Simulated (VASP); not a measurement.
# Hf3Te2 (I4/mmm) in VASP: single point with r2SCAN

Aim: the single point of Hf3Te2 with r2SCAN.

Program: VASP 6.6.1. These are calculated values, not measurements. Logs are shortened: lines on timing, memory, paths and dates and some standing lists are left out, and cuts for length are marked.

## Step 1: The cell of the first run

Symmetry: I4/mmm, No. 139, tetragonal system. The conventional cell has a = 3.684 Å, b = 3.684 Å, c = 18.717 Å, α = 90.00°, β = 90.00°, γ = 90.00°. Hf (site symmetry 4mm) has 4 Te at 2.92 Å and 9 Hf at 3.13 to 3.68 Å within 3.8 Å. Within 4.0 Å of Hf (site symmetry 4/mmm) lie 2 Te at 3.04 Å and 12 Hf at 3.13 to 3.68 Å. Within 3.8 Å of Te (site symmetry 4mm) lie 5 Hf at 2.92 to 3.04 Å and 4 Te at 3.68 Å.

## Step 2: Single point, r2SCAN

POSCAR reads:

```
Hf3Te2
1.0
   -1.8418260314      1.8418260314      9.3584356443
    1.8418260314     -1.8418260314      9.3584356443
    1.8418260314      1.8418260314     -9.3584356443
Hf Te
3 2
Direct
    0.9075946000      0.9075946000      0.0000000000
    0.0924054100      0.0924054100      0.0000000000
    0.5000000000      0.5000000000      0.0000000000
    0.3375167700      0.3375167700      0.0000000000
    0.6624832300      0.6624832300      0.0000000000
```

INCAR.step1 reads:

```
SYSTEM = Hf3Te2
PREC = Accurate
ENCUT = 520
ISMEAR = 0
SIGMA = 0.1
LREAL = .False.
LASPH = .True.
NELM = 100
NBANDS = 29
GGA = PE
ALGO = Normal
EDIFF = 1E-4
LWAVE = .True.
LCHARG = .False.
```

INCAR.step2 reads:

```
SYSTEM = Hf3Te2
PREC = Accurate
ENCUT = 520
EDIFF = 1E-6
ISMEAR = 0
SIGMA = 0.1
LREAL = .False.
LASPH = .True.
NELM = 100
ALGO = Normal
ISIF = 2
LWAVE = .False.
LCHARG = .False.
METAGGA = R2SCAN
LMIXTAU = .True.
NBANDS = 29
ISTART = 1
```

KPOINTS reads:

```
regular mesh
0
Gamma
  8 8 8
  0 0 0
```

Potentials or basis: VASP PAW PBE potentials, release 64 (Hf_pv, Te).

Started as:

```sh
> cat potpaw_PBE.64/Hf_pv/POTCAR potpaw_PBE.64/Te/POTCAR > POTCAR
> cp INCAR.step1 INCAR
> mpirun -np 1 vasp_std > vasp.out
> cp INCAR.step2 INCAR
> mpirun -np 1 vasp_std > vasp.out
```

OUTCAR:

```text
SYSTEM = Hf3Te2
   PREC = Accurate
   ENCUT = 520
   EDIFF = 1E-6
   ISMEAR = 0
   LREAL = .False.
   LASPH = .True.
   NELM = 100
   ISIF = 2
   METAGGA = R2SCAN
   ISTART = 1

 ion  position               nearest neighbor table
   1  0.908  0.908  0.000-   4 2.92   4 2.92   4 2.92   4 2.92   3 3.13   3 3.13   3 3.13   3 3.13
                             2 3.46
   2  0.092  0.092  0.000-   5 2.92   5 2.92   5 2.92   5 2.92   3 3.13   3 3.13   3 3.13   3 3.13
                             1 3.46
   3  0.500  0.500  0.000-   4 3.04   5 3.04   1 3.13   1 3.13   1 3.13   1 3.13   2 3.13   2 3.13
                             2 3.13   2 3.13
   4  0.338  0.338  0.000-   1 2.92   1 2.92   1 2.92   1 2.92   3 3.04
   5  0.662  0.662  0.000-   2 2.92   2 2.92   2 2.92   2 2.92   3 3.04

  LATTYP: Found a body centered tetragonal cell.
 ALAT       =     3.6836520628
 C/A-ratio  =     5.0810638381

  Lattice vectors:

 A1 = (  -1.8418260314,   1.8418260314,   9.3584356443)
 A2 = (   1.8418260314,  -1.8418260314,   9.3584356443)
 A3 = (   1.8418260314,   1.8418260314,  -9.3584356443)

Analysis of symmetry for initial positions (statically):
=====================================================================
 Subroutine PRICEL returns:
 Original cell was already a primitive cell.

 Routine SETGRP: Setting up the symmetry group for a
 body centered tetragonal supercell.

 Subroutine GETGRP returns: Found 16 space group operations
 (whereof 16 operations were pure point group operations)
 out of a pool of 16 trial point group operations.

The static configuration has the point symmetry D_4h.

Analysis of symmetry for dynamics (positions and initial velocities):
=====================================================================
 Subroutine PRICEL returns:
 Original cell was already a primitive cell.

 Routine SETGRP: Setting up the symmetry group for a
 body centered tetragonal supercell.

 Subroutine GETGRP returns: Found 16 space group operations
 (whereof 16 operations were pure point group operations)
 out of a pool of 16 trial point group operations.

The dynamic configuration has the point symmetry D_4h.

 Subroutine INISYM returns: Found 16 space group operations
 (whereof 16 operations are pure point group operations),
 and found     1 'primitive' translations

----------------------------------------------------------------------------------------

                                     Primitive cell

  volume of cell :     126.9874

  direct lattice vectors                    reciprocal lattice vectors
    -1.841826031  1.841826031  9.358435644     0.000000000  0.271469722  0.053427733
     1.841826031 -1.841826031  9.358435644     0.271469722  0.000000000  0.053427733
     1.841826031  1.841826031 -9.358435644     0.271469722  0.271469722  0.000000000

  length of vectors
     9.714163061  9.714163061  9.714163061     0.276677307  0.276677307  0.383916162

  position of ions in fractional coordinates (direct lattice)
     0.907594600  0.907594600  0.000000000
     0.092405410  0.092405410  0.000000000
     0.500000000  0.500000000  0.000000000
     0.337516770  0.337516770  0.000000000
     0.662483230  0.662483230  0.000000000

  ion indices of the primitive-cell ions
   primitive index   ion index
                 1           1
                 2           2
                 3           3
                 4           4
                 5           5

----------------------------------------------------------------------------------------

 KPOINTS: regular mesh

Automatic generation of k-mesh.
 Grid dimensions read from file:
 generate k-points for:    8    8    8

 Generating k-lattice:

  Cartesian coordinates                     Fractional coordinates (reciprocal lattice)
     0.000000000  0.033933715  0.006678467     0.125000000 -0.000000000  0.000000000
     0.033933715  0.000000000  0.006678467    -0.000000000  0.125000000  0.000000000
     0.033933715  0.033933715  0.000000000     0.000000000  0.000000000  0.125000000

  Length of vectors
     0.034584663  0.034584663  0.047989520

  Shift w.r.t. Gamma in fractional coordinates (k-lattice)
     0.000000000  0.000000000  0.000000000

 Subroutine IBZKPT returns following result:
 ===========================================

 Found     59 irreducible k-points:

 Following reciprocal coordinates:
            Coordinates               Weight
  0.000000  0.000000  0.000000      1.000000
  0.125000  0.000000 -0.000000      8.000000
  0.250000  0.000000 -0.000000      8.000000
  0.375000  0.000000  0.000000      8.000000
  0.500000  0.000000 -0.000000      4.000000
  0.125000  0.125000 -0.000000      8.000000
[... 16 lines left out ...]
  0.250000  0.125000  0.125000     16.000000
  0.375000  0.125000  0.125000      8.000000
 [... further k-points ...]
   k-points           NKPTS =     59   k-points in BZ     NKDIM =     59   number of bands    NBANDS=     29
   number of dos      NEDOS =    301   number of ions     NIONS =      5
   total plane-waves  NPLWV = 373248
   dimension x,y,z NGX =    72 NGY =   72 NGZ =   72
   dimension x,y,z NGXF=   144 NGYF=  144 NGZF=  144
   ions per type =               3   2
   NGX,Y,Z   is equivalent  to a cutoff of  12.32, 12.32, 12.32 a.u.
   NGXF,Y,Z  is equivalent  to a cutoff of  24.64, 24.64, 24.64 a.u.
 SYSTEM =  Hf3Te2
   PREC   = accura    normal or accurate (medium, high low for compatibility)
   ISTART =      1    job   : 0-new  1-cont  2-samecut
   ICHARG =      0    charge: 1-file 2-atom 10-const
   ISPIN  =      1    spin polarized calculation?
   LNONCOLLINEAR =      F non collinear calculations
   LSORBIT =      F    spin-orbit coupling
   LASPH  =      T    aspherical Exc in radial PAW
   ENCUT  =  520.0 eV  38.22 Ry    6.18 a.u.  18.06 18.06 18.06*2*pi/ulx,y,z
   NELM   =    100;   NELMIN=  2; NELMDL=  0     # of ELM steps
   EDIFF  = 0.1E-05   stopping-criterion for ELM
   LREAL  =      F    real-space projection
   EDIFFG = 0.1E-04   stopping-criterion for IOM
   NSW    =      0    number of steps for IOM
   IBRION =     -1    ionic relax: 0-MD 1-quasi-New 2-CG
   NFREE  =      0    steps in history (QN), initial steepest desc. (CG)
   ISIF   =      2    stress and relaxation
   ISYM   =      2    0-nonsym 1-usesym 2-fastsym
   POTIM  = 0.5000    time-step for ionic-motion
   TEBEG  =    0.0;   TEEND  =   0.0 temperature during run
   PSTRESS=    0.0 pullay stress
   NELECT =      42.0000    total number of electrons
   NUPDOWN=      -1.0000    fix difference up-down
   EMIN   =  10.00;   EMAX   =-10.00  energy-range for DOS
   EFERMI =   0.00;   METHOD = LEGACY
   ISMEAR =     0;   SIGMA  =   0.10  broadening in eV -4-tet -1-fermi 0-gaus
   EFERMI_NEDOS =   21; number of points for ismear=-14 and -15
   IALGO  =     38    algorithm
   IMIX   =      4    mixing-type and parameters
     AMIX     =   0.40;   BMIX     =  1.00
     AMIX_MAG =   1.60;   BMIX_MAG =  1.00
  volume/ion in A,a.u.               =      25.40       171.39
  Fermi-wavevector in a.u.,A,eV,Ry     =   1.132151  2.139456 17.439490  1.281766
  Thomas-Fermi vector in A             =   2.268852
   LORBIT       =      0    0 simple, 1 ext, 2 COOP (PROOUT), +10 PAW based schemes
   METAGGA = R2SCAN    functional components
   LHFCALC =     F    Hartree Fock is set to
   AEXX    =    0.0000 exact exchange contribution
   IVDW    =     0    specifies the selected vdW correction
   LEPSILON=     F    determine dielectric tensor
   LRPA    =     F    only Hartree local field effects (RPA)
 non-spin polarized calculation
 Gauss-broadening in eV      SIGMA  =   0.10
  energy-cutoff  :      520.00
  volume of cell :      126.99
 maximum number of plane-waves:      3443
   NGX = 37   NGY = 37   NGZ = 37

 number of electron      42.0000000 magnetization

 Free energy of the ion-electron system (eV)
  ---------------------------------------------------
  ext. energy  EPLUGINS =         0.00000000
  ---------------------------------------------------
  free energy    TOTEN  =      -189.76391621 eV

  energy without entropy =     -189.75113402  energy(sigma->0) =     -189.75752512

 E-fermi :   5.9910     XC(G=0): -11.0657

 val. band max:        5.9583506244   @ k =  -0.2500   0.3750   0.2500
 cond. band min:       6.0073214231   @ k =   0.1250   0.1250   0.1250
 fundamental gap:      0.0489707987
 Fermi energy:         5.9909962191

 k-point     1 :       0.0000    0.0000    0.0000
  band No.  band energies     occupation
      1     -26.1000      2.00000
      2     -26.0541      2.00000
      3     -26.0508      2.00000
      4     -26.0508      2.00000
      5     -26.0003      2.00000
      6     -26.0003      2.00000
[... 21 lines left out ...]
     28       8.5668      0.00000
     29       8.5668      0.00000

 k-point     2 :       0.1250    0.0000   -0.0000
  band No.  band energies     occupation
      1     -26.1153      2.00000
      2     -26.0641      2.00000
      3     -26.0534      2.00000
      4     -26.0432      2.00000
      5     -26.0169      2.00000
      6     -25.9984      2.00000
[... 21 lines left out ...]
     28       8.9019      0.00000
     29       9.2416      0.00000

 k-point     3 :       0.2500    0.0000   -0.0000
  band No.  band energies     occupation
      1     -26.1419      2.00000
      2     -26.1218      2.00000
      3     -26.0714      2.00000
      4     -26.0245      2.00000
      5     -26.0163      2.00000
      6     -25.9939      2.00000
[... 21 lines left out ...]
     28       9.0234      0.00000
     29      10.0161      0.00000

 k-point     4 :       0.3750    0.0000    0.0000
  band No.  band energies     occupation
      1     -26.1837      2.00000
      2     -26.1571      2.00000
      3     -26.1033      2.00000
      4     -26.0050      2.00000
      5     -26.0044      2.00000
      6     -25.9894      2.00000
[... 597 lines left out ...]
     28       9.5926      0.00000
     29       9.7003      0.00000

 k-point    23 :       0.2500    0.1250    0.1250
  band No.  band energies     occupation
      1     -26.1441      2.00000
      2     -26.1390      2.00000
      3     -26.1285      2.00000
      4     -26.0703      2.00000
      5     -26.0469      2.00000
      6     -25.9970      2.00000
[... 21 lines left out ...]
     28       9.6208      0.00000
     29       9.7459      0.00000

 k-point    24 :       0.3750    0.1250    0.1250
  band No.  band energies     occupation
      1     -26.1556      2.00000
      2     -26.1521      2.00000
      3     -26.1428      2.00000
      4     -26.0658      2.00000
      5     -26.0412      2.00000
      6     -25.9927      2.00000
[... 21 lines left out ...]
     28       9.8045      0.00000
     29      10.0508      0.00000

 [... further k-points ...]

------------------------ aborting loop because EDIFF is reached ----------------------------------------

  FORCE on cell =-STRESS in cart. coord.  units (eV):
  Direction    XX          YY          ZZ          XY          YZ          ZX
  --------------------------------------------------------------------------------------
  -------------------------------------------------------------------------------------
  Total        0.0894816      0.0894816     -0.0726543      0.0000000      0.0000000     -0.0000000
  in kB        1.1289738      1.1289738     -0.9166667      0.0000000      0.0000000     -0.0000000
  external PRESSURE =       0.4470936 kB  Pullay stress =       0.0000000 kB

 VOLUME and BASIS-vectors are now :
 -----------------------------------------------------------------------------
  energy-cutoff  :      520.00
  volume of cell :      126.99
      direct lattice vectors                 reciprocal lattice vectors
    -1.841826031  1.841826031  9.358435644     0.000000000  0.271469722  0.053427733
     1.841826031 -1.841826031  9.358435644     0.271469722  0.000000000  0.053427733
     1.841826031  1.841826031 -9.358435644     0.271469722  0.271469722  0.000000000

 POSITION                                       TOTAL-FORCE (eV/Angst)
 -----------------------------------------------------------------------------------
      0.00000      0.00000     16.98733        -0.000000     -0.000000      0.049071
      0.00000      0.00000      1.72954        -0.000000     -0.000000     -0.049071
      0.00000      0.00000      9.35844         0.000000      0.000000      0.000000
      0.00000      0.00000      6.31726         0.000000      0.000000      0.005659
      0.00000      0.00000     12.39961         0.000000      0.000000     -0.005659
 -----------------------------------------------------------------------------------
    total drift:                                0.000000      0.000000     -0.000078

  FREE ENERGIE OF THE ION-ELECTRON SYSTEM (eV)
  ---------------------------------------------------
  free  energy   TOTEN  =      -189.7639162073 eV

  energy  without entropy=     -189.7511340238  energy(sigma->0) =     -189.75752512
```

It took 65 min on 1 thread of Intel Xeon Platinum 8259CL at 2.50GHz (Skylake/Cascade Lake), shared host; peak memory 0.95 GiB.

What came out:

```yaml
Free_energy: -189.7639 eV
Pressure: 0.0 GPa
Largest_force: 0.049 eV/Å
Band_gap_on_the_k_mesh: zero (band 21 reaches 7.33 eV, above the bottom of band 22 at 5.32 eV)
```

Forces on the atoms (eV/Å):
```
Hf   0.000  0.000  0.049
Hf   0.000  0.000 -0.049
Hf   0.000  0.000  0.000
Te   0.000  0.000  0.006
Te   0.000  0.000 -0.006
```

Stress tensor (GPa, compression positive):
```
 0.11  0.00  0.00
 0.00  0.11  0.00
 0.00  0.00 -0.09
```

Caveat: the PAW data sets were made with another functional, which shifts forces and pressure a little; spin-orbit coupling is left out, which moves the levels of the heavy elements.
